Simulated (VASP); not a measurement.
# Lattice of GeRh across functionals and dispersion corrections

Wanted: equilibrium cells of GeRh at many levels, with their cost. The levels: LDA, PBEsol, r2SCAN, r2SCAN + rVV10, SCAN and rev-vdW-DF2. The start is a computed cell from the Materials Project.

Main program and level: VASP 6.6.1; LDA; plane waves and PAW (Ge_d, Rh_pv), in the first sound run; inputs show where later runs differ.

This is a report of a sequence of runs, with most program output left out.

## (1) Set-up

Before any relaxation, the start is as follows. The structure is cubic, space group P2_13 (No. 198). Conventional cell: a = 4.908 Å, b = 4.908 Å, c = 4.908 Å, α = 90.00°, β = 90.00°, γ = 90.00°. Ge has 4 Rh at 2.42 to 2.47 Å nearest. Rh has 4 Ge at 2.42 to 2.47 Å nearest. Farther neighbours are not listed.

## (2) Relaxation with LDA

Properties are meant for the cell that this level of theory prefers, so cell and atoms are relaxed first (ISIF = 3) until forces and stress are small; EDIFFG sets the threshold. LDA, the lowest rung, knows the local density alone.

INCAR reads:

```
SYSTEM = GeRh
PREC = Accurate
ENCUT = 520
EDIFF = 1E-06
NELM = 100
ISMEAR = -1
SIGMA = 0.05
LREAL = .FALSE.
ALGO = Normal
GGA = CA
NBANDS = 71
LASPH = .TRUE.
LORBIT = 11
LWAVE = .FALSE.
LCHARG = .FALSE.
KPAR = 8
IBRION = 2
NSW = 60
ISIF = 3
EDIFFG = -0.01
```

POSCAR reads:

```
GeRh
1.0
    4.9083890300      0.0000000000      0.0000000000
    0.0000000000      4.9083890300      0.0000000000
    0.0000000000      0.0000000000      4.9083890300
Ge Rh
4 4
Direct
    0.1662818700      0.3337181300      0.6662818700
    0.3337181300      0.6662818700      0.1662818700
    0.6662818700      0.1662818700      0.3337181300
    0.8337181300      0.8337181300      0.8337181300
    0.8822094400      0.6177905600      0.3822094400
    0.6177905600      0.3822094400      0.8822094400
    0.3822094400      0.8822094400      0.6177905600
    0.1177905600      0.1177905600      0.1177905600
```

KPOINTS reads:

```
Automatic mesh
0
Gamma
6 6 6
0 0 0
```

Potentials, in the order of the species: Ge_d and Rh_pv (PBE family, release 64).

Run with:

```
> mpirun -np 8 vasp_std
```

The job ended after 3.4 min (8 MPI ranks of Intel Xeon 6975P-C (Granite Rapids), shared host; peak memory 2.6 GiB).

The PAW data sets were made with PBE, though LDA sets exist; this is a small mismatch. The run keeps the 12 symmetry operations of its start, so it cannot find a distortion of lower symmetry.

Relaxation path (22 of 25):

```
step  energy less that of the first step (eV)  largest force (eV/Å)  pressure (GPa)  volume (Å³)
   1                                   0.0000                0.0410           -6.45       118.25
   2                                   0.1691                0.7207           13.49       108.36
   3                                  -0.0778                0.2101           -0.28       114.56
   4                                  -0.0778                0.2187            0.01       114.44
   6                                  -0.1067                0.1380            0.19       113.35
   7                                  -0.1249                0.0722            0.74       111.74
   8                                  -0.0982                0.1096           -4.24       114.05
   9                                  -0.1264                0.0355           -0.25       112.16
  10                                  -0.1264                0.0383           -0.08       112.13
  11                                  -0.1264                0.0360           -0.24       112.15
  12                                  -0.1264                0.0375           -0.12       112.14
  14                                  -0.1270                0.0298           -0.09       112.01
  15                                  -0.1271                0.0320            0.39       111.68
  16                                  -0.1272                0.0318            0.25       111.82
  17                                  -0.1273                0.0261            0.26       111.81
  18                                  -0.1278                0.0175            0.11       111.77
  19                                  -0.1281                0.0217           -0.13       111.69
  20                                  -0.1281                0.0208            0.01       111.57
  22                                  -0.1281                0.0205            0.00       111.56
  23                                  -0.1281                0.0210            0.02       111.55
  24                                  -0.1282                0.0120            0.02       111.56
  25                                  -0.1281                0.0010           -0.04       111.57
```

```
conventional cell, symmetrised  before  after  change
                         a (Å)   4.908  4.814  -1.9 %
                         b (Å)   4.908  4.814  -1.9 %
                         c (Å)   4.908  4.814  -1.9 %
              volume (Å³/atom)   14.78  13.95  -5.7 %
```

The atoms that moved most (Å, as changes of fractional coordinates times the final cell):

```
atom      dx      dy      dz  length
 Rh8   0.068   0.068   0.068   0.119
 Rh7  -0.068  -0.068   0.068   0.119
 Rh5  -0.068   0.068  -0.068   0.119
 Rh6   0.068  -0.068  -0.068   0.119
 Ge2   0.022  -0.022  -0.022   0.039
 Ge3  -0.022  -0.022   0.022   0.039
 Ge1  -0.022   0.022  -0.022   0.039
 Ge4   0.022   0.022   0.022   0.039
```

The relaxed structure:

```xyz
8
Lattice="4.8141 0.0000 0.0000 0.0000 4.8141 0.0000 0.0000 0.0000 4.8141" Properties=species:S:1:pos:R:3 pbc="T T T"
Ge    0.7782    1.6289    3.1852
Ge    1.6289    3.1852    0.7782
Ge    3.1852    0.7782    1.6289
Ge    4.0359    4.0359    4.0359
Rh    4.1786    3.0426    1.7715
Rh    3.0426    1.7715    4.1786
Rh    1.7715    4.1786    3.0426
Rh    0.6355    0.6355    0.6355
```

This step gave:

```yaml
electrons: 116
bands: 71
irreducible_k_points: 24
symmetry_operations: 12
free_energy_toten: -60.1381 eV
energy_at_zero_smearing: -60.1324 eV
fermi_energy: 10.82 eV
pressure: -0.03502 GPa
metallic: yes
scf_cycles_over_all_ionic_steps: 164
```

It ends with a largest force of 0.001 eV/Å and a pressure of -0.04 GPa. The conventional cell has a = 4.814 Å.

## (3) Relaxation with PBEsol

This step: PBEsol; plane waves and PAW (Ge_d, Rh_pv) (VASP 6.6.1).

PBEsol restores the gradient expansion of exchange and is tuned for the cells of solids.

INCAR: that of step 2 with these lines changed.

```diff
@@ -9,3 +9,3 @@
 ALGO = Normal
-GGA = CA
+GGA = PS
 NBANDS = 71
```

POSCAR is that of step 2.

KPOINTS is that of step 2.

Run with:

```
> mpirun -np 8 vasp_std
```

Wall time 2 min (8 MPI ranks); peak memory 3 GiB.

The PAW data sets were made with PBE, which is usual practice but a small mismatch for other functionals.

Relaxation path:

```
step  energy less that of the first step (eV)  largest force (eV/Å)  pressure (GPa)  volume (Å³)
   1                                   0.0000                0.0975           -2.72       118.25
   2                                   0.0153                0.3713            4.51       114.02
   3                                  -0.0159                0.2090            0.13       116.47
   4                                  -0.0246                0.1873            0.07       116.20
   5                                  -0.0442                0.1361            0.12       115.40
   6                                  -0.0569                0.1527            0.45       113.82
   7                                  -0.0515                0.0874           -2.25       114.97
   8                                  -0.0601                0.0805           -0.83       114.24
   9                                  -0.0590                0.1131            0.61       113.40
  10                                  -0.0616                0.0014           -0.11       113.90
```

```
conventional cell, symmetrised  before  after  change
                         a (Å)   4.908  4.847  -1.2 %
                         b (Å)   4.908  4.847  -1.2 %
                         c (Å)   4.908  4.847  -1.2 %
              volume (Å³/atom)   14.78  14.24  -3.7 %
```

The atoms that moved most (Å, as changes of fractional coordinates times the final cell):

```
atom      dx      dy      dz  length
 Rh6   0.064  -0.064  -0.064   0.111
 Rh5  -0.064   0.064  -0.064   0.111
 Rh7  -0.064  -0.064   0.064   0.111
 Rh8   0.064   0.064   0.064   0.111
 Ge2   0.022  -0.022  -0.022   0.038
 Ge1  -0.022   0.022  -0.022   0.038
 Ge3  -0.022  -0.022   0.022   0.038
 Ge4   0.022   0.022   0.022   0.038
```

The relaxed structure:

```
Ge Rh
1.0
     4.84732    0.00000    0.00000
     0.00000    4.84732    0.00000
     0.00000    0.00000    4.84732
Ge Rh
4 4
Direct
  0.16174 0.33826 0.66174
  0.33826 0.66174 0.16174
  0.66174 0.16174 0.33826
  0.83826 0.83826 0.83826
  0.86895 0.63105 0.36895
  0.63105 0.36895 0.86895
  0.36895 0.86895 0.63105
  0.13105 0.13105 0.13105
```

This step gave:

| Quantity | Value |
| --- | --- |
| free energy (TOTEN) | -56.7266 eV |
| energy at zero smearing | -56.7208 eV |
| Fermi energy | 10.66 eV |
| pressure | -0.1098 GPa |
| SCF cycles over all ionic steps | 87 |

It ends at 14.24 Å³/atom, -3.7 % from the start, with -0.11 GPa left. The conventional cell has a = 4.847 Å.

## (4) Relaxation with r2SCAN

This step: r2SCAN; plane waves and PAW (Ge_d, Rh_pv) (VASP 6.6.1).

r2SCAN adds the kinetic-energy density, costs more than a GGA and is run with LASPH.

INCAR: that of step 3 with these lines changed.

```diff
@@ -9,5 +9,5 @@
 ALGO = Normal
-GGA = PS
+METAGGA = R2SCAN
+LASPH = .TRUE.
 NBANDS = 71
-LASPH = .TRUE.
 LORBIT = 11
```

POSCAR is that of step 3.

KPOINTS is that of step 3.

Run with:

```
> mpirun -np 8 vasp_std
```

It took 4 min on 8 MPI ranks; peak memory 3.1 GiB.

Little changed from the start: no atom moved by 0.005 Å and no cell edge by 0.1 %.

It ends at 14.77 Å³/atom, -0.1 % from the start, with 0.00 GPa left. The conventional cell has a = 4.907 Å.

## (5) Relaxation with r2SCAN + rVV10

This step: r2SCAN with rVV10; plane waves and PAW (Ge_d, Rh_pv) (VASP 6.6.1).

LUSE_VDW switches on a nonlocal correlation term for dispersion.

INCAR: that of step 4 with these lines changed.

```diff
@@ -10,2 +10,6 @@
 METAGGA = R2SCAN
+LUSE_VDW = .TRUE.
+IVDW_NL = 2
+BPARAM = 11.95
+CPARAM = 0.0093
 LASPH = .TRUE.
```

POSCAR is that of step 4.

KPOINTS is that of step 4.

Run with:

```
> mpirun -np 8 vasp_std
```

Elapsed: 16 min, on 8 MPI ranks; peak memory 4.9 GiB; 2.1 h of CPU time.

The steps of the relaxation:

```
step  energy less that of the first step (eV)  largest force (eV/Å)  pressure (GPa)  volume (Å³)
   1                                   0.0000                0.0235           -1.89       118.25
   2                                   0.0111                0.2119            3.28       115.29
   3                                  -0.0070                0.0784            0.02       117.11
   4                                  -0.0083                0.0755            0.03       117.00
   5                                  -0.0114                0.0688            0.02       116.68
   6                                  -0.0131                0.1084            0.05       116.05
   7                                  -0.0142                0.0816           -0.01       115.98
   8                                  -0.0154                0.0234           -0.18       115.81
   9                                  -0.0154                0.0198           -0.14       115.80
  10                                  -0.0154                0.0230           -0.15       115.81
  11                                  -0.0154                0.0068            0.13       115.65
  12                                  -0.0155                0.0105           -0.02       115.68
  13                                  -0.0155                0.0088            0.15       115.67
  14                                  -0.0155                0.0102            0.06       115.68
  15                                  -0.0155                0.0057           -0.21       115.74
  16                                  -0.0155                0.0082            0.06       115.72
```

```
conventional cell, symmetrised  before  after  change
                         a (Å)   4.908  4.873  -0.7 %
                         b (Å)   4.908  4.873  -0.7 %
                         c (Å)   4.908  4.873  -0.7 %
              volume (Å³/atom)   14.78  14.46  -2.1 %
```

The atoms that moved most (Å, as changes of fractional coordinates times the final cell):

```
atom      dx      dy      dz  length
 Rh6   0.029  -0.029  -0.029   0.050
 Rh7  -0.029  -0.029   0.029   0.050
 Rh5  -0.029   0.029  -0.029   0.050
 Rh8   0.029   0.029   0.029   0.050
 Ge4   0.011   0.011   0.011   0.020
 Ge3  -0.011  -0.011   0.011   0.020
 Ge1  -0.011   0.011  -0.011   0.020
 Ge2   0.011  -0.011  -0.011   0.020
```

The relaxed structure:

```
Ge Rh
1.0
     4.87305    0.00000    0.00000
     0.00000    4.87305    0.00000
     0.00000    0.00000    4.87305
Ge Rh
4 4
Direct
  0.16396 0.33604 0.66396
  0.33604 0.66396 0.16396
  0.66396 0.16396 0.33604
  0.83604 0.83604 0.83604
  0.87632 0.62368 0.37632
  0.62368 0.37632 0.87632
  0.37632 0.87632 0.62368
  0.12368 0.12368 0.12368
```

It ends at 14.46 Å³/atom, -2.1 % from the start, with 0.06 GPa left. The conventional cell has a = 4.873 Å. Against plain r2SCAN, the dispersion term moves a by -0.7 %.

## (6) Relaxation with SCAN

This step: SCAN; plane waves and PAW (Ge_d, Rh_pv) (VASP 6.6.1).

SCAN adds the kinetic-energy density; it is numerically more delicate than r2SCAN.

INCAR: that of step 5 with these lines changed.

```diff
@@ -9,7 +9,3 @@
 ALGO = Normal
-METAGGA = R2SCAN
-LUSE_VDW = .TRUE.
-IVDW_NL = 2
-BPARAM = 11.95
-CPARAM = 0.0093
+METAGGA = SCAN
 LASPH = .TRUE.
```

POSCAR is that of step 5.

KPOINTS is that of step 5.

Run with:

```
> mpirun -np 8 vasp_std
```

Wall time 7.3 min (8 MPI ranks); peak memory 3.1 GiB.

It ends at 14.55 Å³/atom, -1.6 % from the start, with -0.02 GPa left. The conventional cell has a = 4.882 Å.

## (7) Relaxation with rev-vdW-DF2

This step: rev-vdW-DF2; plane waves and PAW (Ge_d, Rh_pv) (VASP 6.6.1).

rev-vdW-DF2 revises the exchange of vdW-DF2 for solids.

INCAR: that of step 6 with these lines changed.

```diff
@@ -9,3 +9,8 @@
 ALGO = Normal
-METAGGA = SCAN
+GGA = MK
+AGGAC = 0
+LUSE_VDW = .TRUE.
+PARAM1 = 0.1234
+PARAM2 = 0.711357
+ZAB_VDW = -1.8867
 LASPH = .TRUE.
```

POSCAR is that of step 6.

KPOINTS is that of step 6.

Run with:

```
> mpirun -np 8 vasp_std
```

It took 9.9 min on 8 MPI ranks; peak memory 5.7 GiB; 79 min of CPU time.

It ends at 14.75 Å³/atom, -0.2 % from the start, with 0.00 GPa left. The conventional cell has a = 4.905 Å.

## (8) The cells as a table

This step: relaxed cells at several levels; plane waves and PAW (VASP 6.6.1).

This step runs nothing: it gathers the runs above.

Lengths are those of the conventional cell; cost is the wall time of each run, as given at its step, times its ranks, without the set-up around it. Results by level, by row:

```
         level  volume (Å³/atom)  change from the start (%)  a (Å)  cost (core minutes)
           LDA             13.95                       -5.7  4.814                 27.2
        PBEsol             14.24                       -3.7  4.847                 15.7
        r2SCAN             14.77                       -0.1  4.907                 31.9
r2SCAN + rVV10             14.46                       -2.1  4.873                  129
          SCAN             14.55                       -1.6  4.882                 58.3
   rev-vdW-DF2             14.75                       -0.2  4.905                 79.5
```

## (9) Summary of results

| Quantity | Value |
| --- | --- |
| volume, LDA | 13.95 Å³/atom |
| volume, PBEsol | 14.24 Å³/atom |
| volume, r2SCAN | 14.77 Å³/atom |
| volume, r2SCAN + rVV10 | 14.46 Å³/atom |
| volume, SCAN | 14.55 Å³/atom |
| volume, rev-vdW-DF2 | 14.75 Å³/atom |

**Reading.** For GeRh the levels give volumes between 13.95 Å³/atom (LDA) and 14.77 Å³/atom (r2SCAN), a spread of 5.9 %, while the cost of the finished runs spans a factor of 8.2. The costs hold the number of ionic steps as well as the price of the functional. Adding rVV10 to r2SCAN changes the volume by -2.1 % (a by -0.7 %). Within 0.02 Å all end in space group P2_13; the runs can't lower the symmetry of the start. Each is a single relaxation on the plane waves of the start cell, so larger changes of volume carry a basis-set error that was not tested here. Zero-point and thermal expansion are not included.

[Lines on the potential files, build, host, timing and source positions are cut from VASP's logs without a mark.]

[Logs are printed without paths, hosts, clocks, repeated set-up lines and the standing remarks that a program may print on its own settings, such as how far it seeks lower states.]

[Hosts, paths, dates, database ids (printed as entryN), source tags and the programs' standing remarks are cut or masked in the printed files.]

[A measured line is paired with the nearest computed mode of its activity, which favours agreement.]

[In band tables of VASP the shares of atoms and orbitals are scaled to a sum of 1 inside the atoms' spheres.]
